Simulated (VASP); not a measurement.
# Co2Pd (P-3m1) in VASP: further runs

The runs below take Co2Pd through single point, with PBEsol+D3(BJ).

All numbers are computed with VASP 6.6.1; they aren't measurements. Logs are shortened: lines on timing, memory, paths and dates and some standing lists are left out, and cuts for length are marked.

## 1. The cell of the first run

The structure is trigonal, space group P-3m1 (No. 164). The conventional cell has a = 2.564 Å, b = 2.564 Å, c = 6.158 Å, α = 90.00°, β = 90.00°, γ = 120.00°. Pd (site symmetry -3m) has 6 Pd at 2.56 Å and 6 Co at 2.61 Å within 3.4 Å. Within 3.1 Å of Co (site symmetry 3m) lie 9 Co at 2.38 to 2.56 Å and 3 Pd at 2.61 Å.

## 2. Single point, PBEsol+D3(BJ), collinear spin, ferromagnetic start

Contents of INCAR:

```
  PREC = Accurate
  ENCUT = 520
  EDIFF = 1E-6
  ISMEAR = -1
  SIGMA = 0.05
  LREAL = False
  LASPH = True
  NELM = 150
  ALGO = Normal
  ISIF = 2
  LWAVE = False
  LCHARG = True
  ISPIN = 2
  MAGMOM = 0 2 2
  LORBIT = 11
  LMAXMIX = 4
  GGA = PS
  IVDW = 12
  LELF = True
  LVHAR = True
  NBANDS = 25
```

Contents of KPOINTS:

```
Automatic mesh
0
Gamma
  12 12 4
```

Contents of POSCAR:

```
Co2Pd
1.0
    2.5644091579      0.0000000000      0.0000000000
   -1.2822045790      2.2208434765      0.0000000000
    0.0000000000      0.0000000000      6.1582414968
Pd Co
1 2
Direct
    0.0000000000      0.0000000000      0.0000000000
    0.6666666667      0.3333333333      0.3490997098
    0.3333333333      0.6666666667      0.6509002902
```

Potentials or basis: VASP PAW PBE potentials, release 64 (Pd, Co).

Started as:

```console
$ cat potpaw_PBE.64/Pd/POTCAR potpaw_PBE.64/Co/POTCAR > POTCAR
$ mpirun -np 1 vasp_std > vasp.out
```

OUTCAR:

```text
PREC = Accurate
   ENCUT = 520
   EDIFF = 1E-6
   ISMEAR = -1
   LREAL = False
   LASPH = True
   NELM = 150
   ISIF = 2
   ISPIN = 2
   LORBIT = 11
   GGA = PS
   IVDW = 12
 IVDW          = 12

 ion  position               nearest neighbor table
   1  0.000  0.000  0.000-   2 2.61   3 2.61   2 2.61   3 2.61   2 2.61   3 2.61
   2  0.667  0.333  0.349-   3 2.38   3 2.38   3 2.38   1 2.61   1 2.61   1 2.61
   3  0.333  0.667  0.651-   2 2.38   2 2.38   2 2.38   1 2.61   1 2.61   1 2.61

  LATTYP: Found a hexagonal cell.
 ALAT       =     2.5644091579
 C/A-ratio  =     2.4014270413

  Lattice vectors:

 A1 = (   2.5644091579,   0.0000000000,   0.0000000000)
 A2 = (  -1.2822045790,   2.2208434765,   0.0000000000)
 A3 = (   0.0000000000,   0.0000000000,   6.1582414968)

Analysis of symmetry for initial positions (statically):
=====================================================================
 Subroutine PRICEL returns:
 Original cell was already a primitive cell.

 Routine SETGRP: Setting up the symmetry group for a
 hexagonal supercell.

 Subroutine GETGRP returns: Found 12 space group operations
 (whereof 12 operations were pure point group operations)
 out of a pool of 24 trial point group operations.

The static configuration has the point symmetry D_3d.

Analysis of symmetry for dynamics (positions and initial velocities):
=====================================================================
 Subroutine PRICEL returns:
 Original cell was already a primitive cell.

 Routine SETGRP: Setting up the symmetry group for a
 hexagonal supercell.

 Subroutine GETGRP returns: Found 12 space group operations
 (whereof 12 operations were pure point group operations)
 out of a pool of 24 trial point group operations.

The dynamic configuration has the point symmetry D_3d.

Analysis of structural, dynamic, and magnetic symmetry:
=====================================================================
 Subroutine PRICEL returns:
 Original cell was already a primitive cell.

 Routine SETGRP: Setting up the symmetry group for a
 hexagonal supercell.

 Subroutine GETGRP returns: Found 12 space group operations
 (whereof 12 operations were pure point group operations)
 out of a pool of 24 trial point group operations.

The overall configuration has the point symmetry D_3d.

 Subroutine INISYM returns: Found 12 space group operations
 (whereof 12 operations are pure point group operations),
 and found     1 'primitive' translations

----------------------------------------------------------------------------------------

                                     Primitive cell

  volume of cell :      35.0721

  direct lattice vectors                    reciprocal lattice vectors
     2.564409158  0.000000000  0.000000000     0.389953373  0.225139685  0.000000000
    -1.282204579  2.220843476  0.000000000     0.000000000  0.450279369  0.000000000
     0.000000000  0.000000000  6.158241497     0.000000000  0.000000000  0.162384018

  length of vectors
     2.564409158  2.564409158  6.158241497     0.450279369  0.450279369  0.162384018

  position of ions in fractional coordinates (direct lattice)
     0.000000000  0.000000000  0.000000000
     0.666666667  0.333333333  0.349099710
     0.333333333  0.666666667  0.650900290

  ion indices of the primitive-cell ions
   primitive index   ion index
                 1           1
                 2           2
                 3           3

----------------------------------------------------------------------------------------

 KPOINTS: Automatic mesh

Automatic generation of k-mesh.
 Grid dimensions read from file:
 generate k-points for:   12   12    4

 Generating k-lattice:

  Cartesian coordinates                     Fractional coordinates (reciprocal lattice)
     0.032496114  0.018761640  0.000000000     0.083333333  0.000000000  0.000000000
     0.000000000  0.037523281  0.000000000     0.000000000  0.083333333  0.000000000
     0.000000000  0.000000000  0.040596005     0.000000000  0.000000000  0.250000000

  Length of vectors
     0.037523281  0.037523281  0.040596005

  Shift w.r.t. Gamma in fractional coordinates (k-lattice)
     0.000000000  0.000000000  0.000000000

 Subroutine IBZKPT returns following result:
 ===========================================

 Found     69 irreducible k-points:

 Following reciprocal coordinates:
            Coordinates               Weight
  0.000000  0.000000  0.000000      1.000000
  0.083333 -0.000000  0.000000      6.000000
  0.166667  0.000000  0.000000      6.000000
  0.250000  0.000000  0.000000      6.000000
  0.333333 -0.000000  0.000000      6.000000
  0.416667  0.000000  0.000000      6.000000
[... 16 lines left out ...]
  0.166667  0.000000  0.250000      6.000000
  0.000000  0.166667  0.250000      6.000000
 [... further k-points ...]
   k-points           NKPTS =     69   k-points in BZ     NKDIM =     69   number of bands    NBANDS=     25
   number of dos      NEDOS =    301   number of ions     NIONS =      3
   total plane-waves  NPLWV =  19200
   dimension x,y,z NGX =    20 NGY =   20 NGZ =   48
   dimension x,y,z NGXF=    40 NGYF=   40 NGZF=   96
   ions per type =               1   2
   NGX,Y,Z   is equivalent  to a cutoff of  12.97, 12.97, 12.96 a.u.
   NGXF,Y,Z  is equivalent  to a cutoff of  25.93, 25.93, 25.92 a.u.
 SYSTEM =  unknown system
   PREC   = accura    normal or accurate (medium, high low for compatibility)
   ISTART =      0    job   : 0-new  1-cont  2-samecut
   ICHARG =      2    charge: 1-file 2-atom 10-const
   ISPIN  =      2    spin polarized calculation?
   LNONCOLLINEAR =      F non collinear calculations
   LSORBIT =      F    spin-orbit coupling
   LASPH  =      T    aspherical Exc in radial PAW
   ENCUT  =  520.0 eV  38.22 Ry    6.18 a.u.   4.77  4.77 11.45*2*pi/ulx,y,z
   NELM   =    150;   NELMIN=  2; NELMDL= -5     # of ELM steps
   EDIFF  = 0.1E-05   stopping-criterion for ELM
   LREAL  =      F    real-space projection
   EDIFFG = 0.1E-04   stopping-criterion for IOM
   NSW    =      0    number of steps for IOM
   IBRION =     -1    ionic relax: 0-MD 1-quasi-New 2-CG
   NFREE  =      0    steps in history (QN), initial steepest desc. (CG)
   ISIF   =      2    stress and relaxation
   ISYM   =      2    0-nonsym 1-usesym 2-fastsym
   POTIM  = 0.5000    time-step for ionic-motion
   TEBEG  =    0.0;   TEEND  =   0.0 temperature during run
   PSTRESS=    0.0 pullay stress
   NELECT =      28.0000    total number of electrons
   NUPDOWN=      -1.0000    fix difference up-down
   EMIN   =  10.00;   EMAX   =-10.00  energy-range for DOS
   EFERMI =   0.00;   METHOD = LEGACY
   ISMEAR =    -1;   SIGMA  =   0.05  broadening in eV -4-tet -1-fermi 0-gaus
   EFERMI_NEDOS =   21; number of points for ismear=-14 and -15
   IALGO  =     38    algorithm
   IMIX   =      4    mixing-type and parameters
     AMIX     =   0.40;   BMIX     =  1.00
     AMIX_MAG =   1.60;   BMIX_MAG =  1.00
  volume/ion in A,a.u.               =      11.69        78.89
  Fermi-wavevector in a.u.,A,eV,Ry     =   1.518705  2.869937 31.381373  2.306466
  Thomas-Fermi vector in A             =   2.627790
   LORBIT       =     11    0 simple, 1 ext, 2 COOP (PROOUT), +10 PAW based schemes
   GGA     = PS    functional components
   LHFCALC =     F    Hartree Fock is set to
   AEXX    =    0.0000 exact exchange contribution
   IVDW    =    12    specifies the selected vdW correction
   LEPSILON=     F    determine dielectric tensor
   LRPA    =     F    only Hartree local field effects (RPA)
 spin polarized calculation
  energy-cutoff  :      520.00
  volume of cell :       35.07
 maximum number of plane-waves:       958
   NGX =  9   NGY =  9   NGZ = 23

 number of electron      27.9999999 magnetization       3.6378860

 Free energy of the ion-electron system (eV)
  ---------------------------------------------------
  ext. energy  EPLUGINS =         0.00000000
  ---------------------------------------------------
  free energy    TOTEN  =       -21.18053158 eV

  energy without entropy =      -21.16278458  energy(sigma->0) =      -21.17165808

 E-fermi :  10.8059     XC(G=0): -13.7290

 val. band max:       10.8009729891   @ k =   0.1667   0.0000   0.2500
 cond. band min:      10.8108361127   @ k =   0.5000   0.0000   0.5000
 fundamental gap:      0.0098631236
 Fermi energy:        10.8058584172

 spin component 1

 k-point     1 :       0.0000    0.0000    0.0000
  band No.  band energies     occupation
      1       1.9423      1.00000
      2       4.2250      1.00000
      3       5.3183      1.00000
      4       7.0984      1.00000
      5       7.0984      1.00000
      6       7.5363      1.00000
[... 17 lines left out ...]
     24      34.3217      0.00000
     25      34.3226      0.00000
[... 621 lines left out ...]
      3       5.4483      1.00000
      4       6.6379      1.00000
      5       7.0474      1.00000
      6       7.1232      1.00000
[... 17 lines left out ...]
     24      30.6833      0.00000
     25      31.3283      0.00000

 [... further k-points ...]

 spin component 2

 k-point     1 :       0.0000    0.0000    0.0000
  band No.  band energies     occupation
      1       2.0164      1.00000
      2       4.3603      1.00000
      3       5.8136      1.00000
      4       7.2866      1.00000
      5       7.2866      1.00000
      6       7.8534      1.00000
[... 17 lines left out ...]
     24      34.6449      0.00000
     25      34.6450      0.00000
[... 621 lines left out ...]
      3       5.7771      1.00000
      4       6.8568      1.00000
      5       7.6896      1.00000
      6       8.0446      1.00000
[... 17 lines left out ...]
     24      30.8499      0.00000
     25      31.5351      0.00000

 [... further k-points ...]

------------------------ aborting loop because EDIFF is reached ----------------------------------------

 Edisp (eV)   -1.43355

 E8    (eV) :    -0.9523

  FORCE on cell =-STRESS in cart. coord.  units (eV):
  Direction    XX          YY          ZZ          XY          YZ          ZX
  --------------------------------------------------------------------------------------
  -------------------------------------------------------------------------------------
  Total      -0.16101    -0.16101    -0.16347     0.00000     0.00000    -0.00000
  in kB      -7.35534    -7.35534    -7.46752     0.00000     0.00000    -0.00000
  external pressure =       -7.39 kB  Pullay stress =        0.00 kB

 VOLUME and BASIS-vectors are now :
 -----------------------------------------------------------------------------
  energy-cutoff  :      520.00
  volume of cell :       35.07
      direct lattice vectors                 reciprocal lattice vectors
     2.564409158  0.000000000  0.000000000     0.389953373  0.225139685  0.000000000
    -1.282204579  2.220843476  0.000000000     0.000000000  0.450279369  0.000000000
     0.000000000  0.000000000  6.158241497     0.000000000  0.000000000  0.162384018

 POSITION                                       TOTAL-FORCE (eV/Angst)
 -----------------------------------------------------------------------------------
      0.00000      0.00000      0.00000         0.000000      0.000000      0.000000
      1.28220      0.74028      2.14984        -0.000000      0.000000      0.022321
     -0.00000      1.48056      4.00840         0.000000      0.000000     -0.022321
 -----------------------------------------------------------------------------------
    total drift:                               -0.000000      0.000000      0.000000

  FREE ENERGIE OF THE ION-ELECTRON SYSTEM (eV)
  ---------------------------------------------------
  free  energy   TOTEN  =       -22.6140848872 eV

  energy  without entropy=      -22.5963378937  energy(sigma->0) =      -22.60521139

 total charge

# of ion       s       p       d       tot
------------------------------------------
    1        0.589   0.683   8.553   9.825
    2        0.477   0.500   7.253   8.230
    3        0.477   0.500   7.253   8.230
--------------------------------------------------
tot          1.544   1.682  23.060  26.286

 magnetization (x)

# of ion       s       p       d       tot
------------------------------------------
    1       -0.011  -0.031   0.229   0.187
    2       -0.010  -0.032   1.773   1.731
    3       -0.010  -0.032   1.773   1.731
--------------------------------------------------
tot         -0.032  -0.094   3.774   3.648
```

Run time: 56 s. Hardware: 1 thread of Intel Xeon 6975P-C (Granite Rapids), shared host; peak memory 0.24 GiB.

What came out:

| Item | Value |
| --- | --- |
| Free energy | -22.6141 eV |
| Pressure | -0.7 GPa |
| Largest force | 0.022 eV/Å |
| Net moment | 3.64 μB per cell |
| Site moments | Pd +0.19; Co +1.73 μB |
| Valence electrons inside the program's atomic spheres | Pd 9.82; Co 8.23 |
| Dispersion energy per atom | -0.478 eV |

Forces in eV/Å, atoms in the order of the input:
```
Pd   0.000  0.000  0.000
Co   0.000  0.000  0.022
Co   0.000  0.000 -0.022
```

Caveat: the PAW data sets were made with another functional, which shifts forces and pressure a little.

## 3. Single point, PBEsol+D3(BJ), collinear spin, ferromagnetic start

This run uses another cell than the first one, of 11.78 Å³/atom.

Contents of INCAR:

```
PREC = Accurate ; ENCUT = 520
EDIFF = 1E-6 ; ISMEAR = -1
SIGMA = 0.05 ; LREAL = F
LASPH = T ; NELM = 150
ALGO = Normal ; ISIF = 2
LWAVE = F ; LCHARG = F
ISPIN = 2 ; MAGMOM = 0 2 2
LORBIT = 11 ; LMAXMIX = 4
GGA = PS ; IVDW = 12
NBANDS = 25
```

KPOINTS is that of step 2.

Contents of POSCAR:

```
Co2Pd
1.0
    2.5711246160      0.0000000000      0.0000000000
   -1.2855623080      2.2266592337      0.0000000000
    0.0000000000      0.0000000000      6.1744939824
Pd Co
1 2
Direct
    0.0000000000      0.0000000000      0.0000000000
    0.6666666667      0.3333333333      0.3491604805
    0.3333333333      0.6666666667      0.6508395195
```

Potentials or basis: VASP PAW PBE potentials, release 64 (Pd, Co).

Started as:

```console
$ cat potpaw_PBE.64/Pd/POTCAR potpaw_PBE.64/Co/POTCAR > POTCAR
$ mpirun -np 1 vasp_std > vasp.out
```

Wall time 55 s (1 thread of Intel Xeon 6975P-C (Granite Rapids), shared host); peak memory 0.24 GiB.

Results (log left out):

```yaml
Free_energy: -22.6114 eV
Pressure: -2.5 GPa
Largest_force: 0.026 eV/Å
Net_moment: 3.65 μB per cell
Site_moments: Pd +0.19; Co +1.74 μB
Valence_electrons_inside_the_program's_atomic_spheres: Pd 9.80; Co 8.21
Dispersion_energy_per_atom: -0.474 eV
```

Forces in eV/Å, atoms in the order of the input:
```
Pd   0.000  0.000  0.000
Co   0.000  0.000  0.026
Co   0.000  0.000 -0.026
```

Levels at points of the mesh, in eV from the Fermi level:
Spin up:
```tsv
k point	band 14	band 15	band 16	band 17	band 18	band 19
(0.00, 0.00, 0.00)	-1.67	-1.14	-1.14	-1.12	-1.12	11.13
(0.50, 0.00, 0.00)	-0.50	0.06	1.80	2.12	2.66	6.89
(0.00, 0.00, 0.50)	-1.70	-1.70	-0.62	-0.62	0.18	6.84
(0.50, 0.00, 0.50)	-0.71	-0.18	0.05	2.56	3.05	6.63
```
Spin down:
| k point | band 9 | band 10 | band 11 | band 12 | band 13 | band 14 | band 15 | band 16 |
| --- | --- | --- | --- | --- | --- | --- | --- | --- |
| (0.00, 0.00, 0.00) | -1.62 | -1.01 | -1.01 | -0.65 | -0.47 | -0.47 | 0.25 | 0.25 |
| (0.50, 0.00, 0.00) | -0.95 | -0.89 | 0.20 | 0.98 | 0.98 | 1.07 | 1.21 | 2.63 |
| (0.00, 0.00, 0.50) | -1.04 | -1.00 | -1.00 | -0.78 | -0.78 | 0.17 | 0.17 | 0.28 |
| (0.50, 0.00, 0.50) | -0.62 | -0.43 | 0.01 | 0.22 | 0.63 | 0.85 | 0.98 | 1.12 |

Caveat: three body term missing; the PAW data sets were made with another functional, which shifts forces and pressure a little.
